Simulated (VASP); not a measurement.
# MgC2 (I4/mmm) in VASP: a series of runs

Runs on MgC2. Level: PBE. Tasks: single point, relaxation of cell and atoms.

All numbers are computed with VASP 6.6.1; they aren't measurements. Logs are shortened: lines on timing, memory, paths and dates and some standing lists are left out, and cuts for length are marked.

**1. The cell of the first run**

It takes space group I4/mmm (No. 139, tetragonal). Conventional cell: a = 3.657 Å, b = 3.657 Å, c = 5.634 Å, α = 90.00°, β = 90.00°, γ = 90.00°. Mg (site symmetry 4/mmm) has 10 C at 2.19 to 2.66 Å within 2.9 Å. Within 1.7 Å of C (site symmetry 4mm) lie 1 C at 1.26 Å.

**2. Single point, PBE**

INCAR reads:

```
  ALGO = Normal
  EDIFF = 1E-6
  ENCUT = 600
  GGA = PE
  GGA_COMPAT = False
  ISIF = 2
  ISMEAR = 0
  LASPH = True
  LCHARG = False
  LREAL = False
  LWAVE = False
  NBANDS = 16
  NELM = 120
  PREC = Accurate
  SIGMA = 0.1
```

KPOINTS reads:

```
k-points
0
Gamma
  8 8 8
```

POSCAR reads:

```
MgC2
1.0
   -1.8286464158      1.8286464158      2.8169424506
    1.8286464158     -1.8286464158      2.8169424506
    1.8286464158      1.8286464158     -2.8169424506
Mg C
1 2
Direct
    0.0000000000      0.0000000000      0.0000000000
    0.3883261439      0.3883261439      0.0000000000
    0.6116738561      0.6116738561      0.0000000000
```

Potentials or basis: VASP PAW PBE potentials, release 64 (Mg_sv, C).

Run with:

```sh
cat potpaw_PBE.64/Mg_sv/POTCAR potpaw_PBE.64/C/POTCAR > POTCAR
mpirun -np 1 vasp_std > vasp.out
```

OUTCAR:

```text
EDIFF = 1E-6
   ENCUT = 600
   GGA = PE
   ISIF = 2
   ISMEAR = 0
   LASPH = True
   LREAL = False
   NELM = 120
   PREC = Accurate

 ion  position               nearest neighbor table
   1  0.000  0.000  0.000-
   2  0.388  0.388  0.000-   3 1.26
   3  0.612  0.612  0.000-   2 1.26

  LATTYP: Found a body centered tetragonal cell.
 ALAT       =     3.6572928316
 C/A-ratio  =     1.5404522308

  Lattice vectors:

 A1 = (  -1.8286464158,   1.8286464158,   2.8169424506)
 A2 = (   1.8286464158,  -1.8286464158,   2.8169424506)
 A3 = (   1.8286464158,   1.8286464158,  -2.8169424506)

Analysis of symmetry for initial positions (statically):
=====================================================================
 Subroutine PRICEL returns:
 Original cell was already a primitive cell.

 Routine SETGRP: Setting up the symmetry group for a
 body centered tetragonal supercell.

 Subroutine GETGRP returns: Found 16 space group operations
 (whereof 16 operations were pure point group operations)
 out of a pool of 16 trial point group operations.

The static configuration has the point symmetry D_4h.

Analysis of symmetry for dynamics (positions and initial velocities):
=====================================================================
 Subroutine PRICEL returns:
 Original cell was already a primitive cell.

 Routine SETGRP: Setting up the symmetry group for a
 body centered tetragonal supercell.

 Subroutine GETGRP returns: Found 16 space group operations
 (whereof 16 operations were pure point group operations)
 out of a pool of 16 trial point group operations.

The dynamic configuration has the point symmetry D_4h.

 Subroutine INISYM returns: Found 16 space group operations
 (whereof 16 operations are pure point group operations),
 and found     1 'primitive' translations

----------------------------------------------------------------------------------------

                                     Primitive cell

  volume of cell :      37.6788

  direct lattice vectors                    reciprocal lattice vectors
    -1.828646416  1.828646416  2.816942451     0.000000000  0.273426287  0.177497414
     1.828646416 -1.828646416  2.816942451     0.273426287  0.000000000  0.177497414
     1.828646416  1.828646416 -2.816942451     0.273426287  0.273426287  0.000000000

[... 76 lines left out ...]
   PREC   = accura    normal or accurate (medium, high low for compatibility)
   ISTART =      0    job   : 0-new  1-cont  2-samecut
   ICHARG =      2    charge: 1-file 2-atom 10-const
   ISPIN  =      1    spin polarized calculation?
   LNONCOLLINEAR =      F non collinear calculations
   LSORBIT =      F    spin-orbit coupling
   LASPH  =      T    aspherical Exc in radial PAW
   ENCUT  =  600.0 eV  44.10 Ry    6.64 a.u.   7.64  7.64  7.64*2*pi/ulx,y,z
   NELM   =    120;   NELMIN=  2; NELMDL= -5     # of ELM steps
   EDIFF  = 0.1E-05   stopping-criterion for ELM
   LREAL  =      F    real-space projection
[... 7 lines left out ...]
   TEBEG  =    0.0;   TEEND  =   0.0 temperature during run
   PSTRESS=    0.0 pullay stress
   NELECT =      18.0000    total number of electrons
   NUPDOWN=      -1.0000    fix difference up-down
   EMIN   =  10.00;   EMAX   =-10.00  energy-range for DOS
   EFERMI =   0.00;   METHOD = LEGACY
   ISMEAR =     0;   SIGMA  =   0.10  broadening in eV -4-tet -1-fermi 0-gaus
   EFERMI_NEDOS =   21; number of points for ismear=-14 and -15
   IALGO  =     38    algorithm
   IMIX   =      4    mixing-type and parameters
     AMIX     =   0.40;   BMIX     =  1.00
     AMIX_MAG =   1.60;   BMIX_MAG =  1.00
  volume/ion in A,a.u.               =      12.56        84.76
  Fermi-wavevector in a.u.,A,eV,Ry     =   1.279774  2.418422 22.283904  1.637821
  Thomas-Fermi vector in A             =   2.412240
   LORBIT       =      0    0 simple, 1 ext, 2 COOP (PROOUT), +10 PAW based schemes
   GGA     = PE    functional components
   LHFCALC =     F    Hartree Fock is set to
   AEXX    =    0.0000 exact exchange contribution
   IVDW    =     0    specifies the selected vdW correction
   LEPSILON=     F    determine dielectric tensor
   LRPA    =     F    only Hartree local field effects (RPA)
 non-spin polarized calculation
 Gauss-broadening in eV      SIGMA  =   0.10
  energy-cutoff  :      600.00
  volume of cell :       37.68
 maximum number of plane-waves:      1275
   NGX = 15   NGY = 15   NGZ = 15

 number of electron      18.0000013 magnetization

 Free energy of the ion-electron system (eV)
  ---------------------------------------------------
  ext. energy  EPLUGINS =         0.00000000
  ---------------------------------------------------
  free energy    TOTEN  =       -18.63930139 eV

  energy without entropy =      -18.63930139  energy(sigma->0) =      -18.63930139

 E-fermi :   2.4862     XC(G=0):  -9.8202

 val. band max:        1.8496302990   @ k =   0.5000   0.5000   0.3750
 cond. band min:       3.6664160333   @ k =   0.5000   0.5000  -0.0000
 fundamental gap:      1.8167857343
 Fermi energy:         2.4862318558

 k-point     1 :       0.0000    0.0000    0.0000
  band No.  band energies     occupation
      1     -72.3417      2.00000
      2     -39.1478      2.00000
      3     -39.1478      2.00000
      4     -39.0130      2.00000
      5     -11.7923      2.00000
      6      -1.9138      2.00000
[... 433 lines left out ...]
      3     -39.1498      2.00000
      4     -39.0148      2.00000
      5     -11.0170      2.00000
      6      -3.3252      2.00000
[... 8 lines left out ...]
     15      15.5523      0.00000
     16      16.9596      0.00000

 [... further k-points ...]

------------------------ aborting loop because EDIFF is reached ----------------------------------------

  FORCE on cell =-STRESS in cart. coord.  units (eV):
  Direction    XX          YY          ZZ          XY          YZ          ZX
  --------------------------------------------------------------------------------------
  -------------------------------------------------------------------------------------
  Total       -0.1007254     -0.1007254     -0.0026989      0.0000000     -0.0000000      0.0000000
  in kB       -4.2830396     -4.2830396     -0.1147617      0.0000000     -0.0000000      0.0000000
  external PRESSURE =      -2.8936136 kB  Pullay stress =       0.0000000 kB

 VOLUME and BASIS-vectors are now :
 -----------------------------------------------------------------------------
  energy-cutoff  :      600.00
  volume of cell :       37.68
      direct lattice vectors                 reciprocal lattice vectors
    -1.828646416  1.828646416  2.816942451     0.000000000  0.273426287  0.177497414
     1.828646416 -1.828646416  2.816942451     0.273426287  0.000000000  0.177497414
     1.828646416  1.828646416 -2.816942451     0.273426287  0.273426287  0.000000000

 POSITION                                       TOTAL-FORCE (eV/Angst)
 -----------------------------------------------------------------------------------
      0.00000      0.00000      0.00000         0.000000      0.000000      0.000000
      0.00000      0.00000      2.18778        -0.000000     -0.000000     -0.080126
      0.00000      0.00000      3.44610        -0.000000     -0.000000      0.080126
 -----------------------------------------------------------------------------------
    total drift:                                0.000000      0.000000      0.000000

  FREE ENERGIE OF THE ION-ELECTRON SYSTEM (eV)
  ---------------------------------------------------
  free  energy   TOTEN  =       -18.6393013874 eV

  energy  without entropy=      -18.6393013874  energy(sigma->0) =      -18.63930139
```

OSZICAR:

```text
N       E                     dE             d eps       ncg     rms          rms(c)
DAV:   1     0.118132879209E+03    0.11813E+03   -0.11398E+04  1912   0.130E+03
DAV:   2    -0.164433787808E+02   -0.13458E+03   -0.13031E+03  2416   0.327E+02
DAV:   3    -0.213798445814E+02   -0.49365E+01   -0.49245E+01  2688   0.637E+01
DAV:   4    -0.214356512689E+02   -0.55807E-01   -0.55800E-01  2376   0.659E+00
DAV:   5    -0.214371267555E+02   -0.14755E-02   -0.14755E-02  2736   0.825E-01    0.945E+00
DAV:   6    -0.189053615612E+02    0.25318E+01   -0.29468E+00  2256   0.107E+01    0.435E+00
DAV:   7    -0.186415337485E+02    0.26383E+00   -0.13103E+00  2584   0.658E+00    0.176E+00
DAV:   8    -0.186468063085E+02   -0.52726E-02   -0.13891E-01  2096   0.257E+00    0.427E-01
DAV:   9    -0.186390052704E+02    0.78010E-02   -0.21657E-02  2208   0.101E+00    0.151E-01
DAV:  10    -0.186392647022E+02   -0.25943E-03   -0.15292E-03  2432   0.258E-01    0.377E-02
DAV:  11    -0.186393037559E+02   -0.39054E-04   -0.97837E-05  2416   0.776E-02    0.117E-02
DAV:  12    -0.186393014660E+02    0.22899E-05   -0.63660E-06  2368   0.218E-02    0.707E-03
DAV:  13    -0.186393013874E+02    0.78558E-07   -0.24836E-06  2216   0.122E-02
   1 F= -.18639301E+02 E0= -.18639301E+02  d E =-.166591E-20
```

Run time: 33 s. Hardware: 1 thread of Intel Xeon Platinum 8488C (Sapphire Rapids), shared host; peak memory 0.19 GiB.

What came out:

```
Free energy            : -18.6393 eV
Pressure               : -0.3 GPa
Largest force          : 0.080 eV/Å
Band gap on the k mesh : 1.82 eV (least direct gap 3.64 eV)
```

Forces on the atoms (eV/Å):
```
Mg   0.000  0.000  0.000
C    0.000  0.000 -0.080
C    0.000  0.000  0.080
```

Levels at points of the mesh, in eV from the valence-band top:
```tsv
k point	band 7	band 8	band 9	band 10	band 11	band 12
(0.00, 0.00, 0.00)	-2.16	-0.88	-0.88	4.06	4.06	7.12
(0.50, 0.00, 0.00)	-2.03	-1.89	-1.49	4.79	5.41	7.77
(0.50, 0.50, 0.00)	-3.88	-1.99	-1.90	1.82	7.27	7.80
(0.50, 0.50, 0.50)	-2.38	-2.38	-0.18	4.07	6.30	7.79
```

Caveat: the cutoff is under 1.25 times the usual one of these potentials, so pressure, stress and relaxed cells hold a basis-set (Pulay) error.

(Part 1 of 2 ends here.)
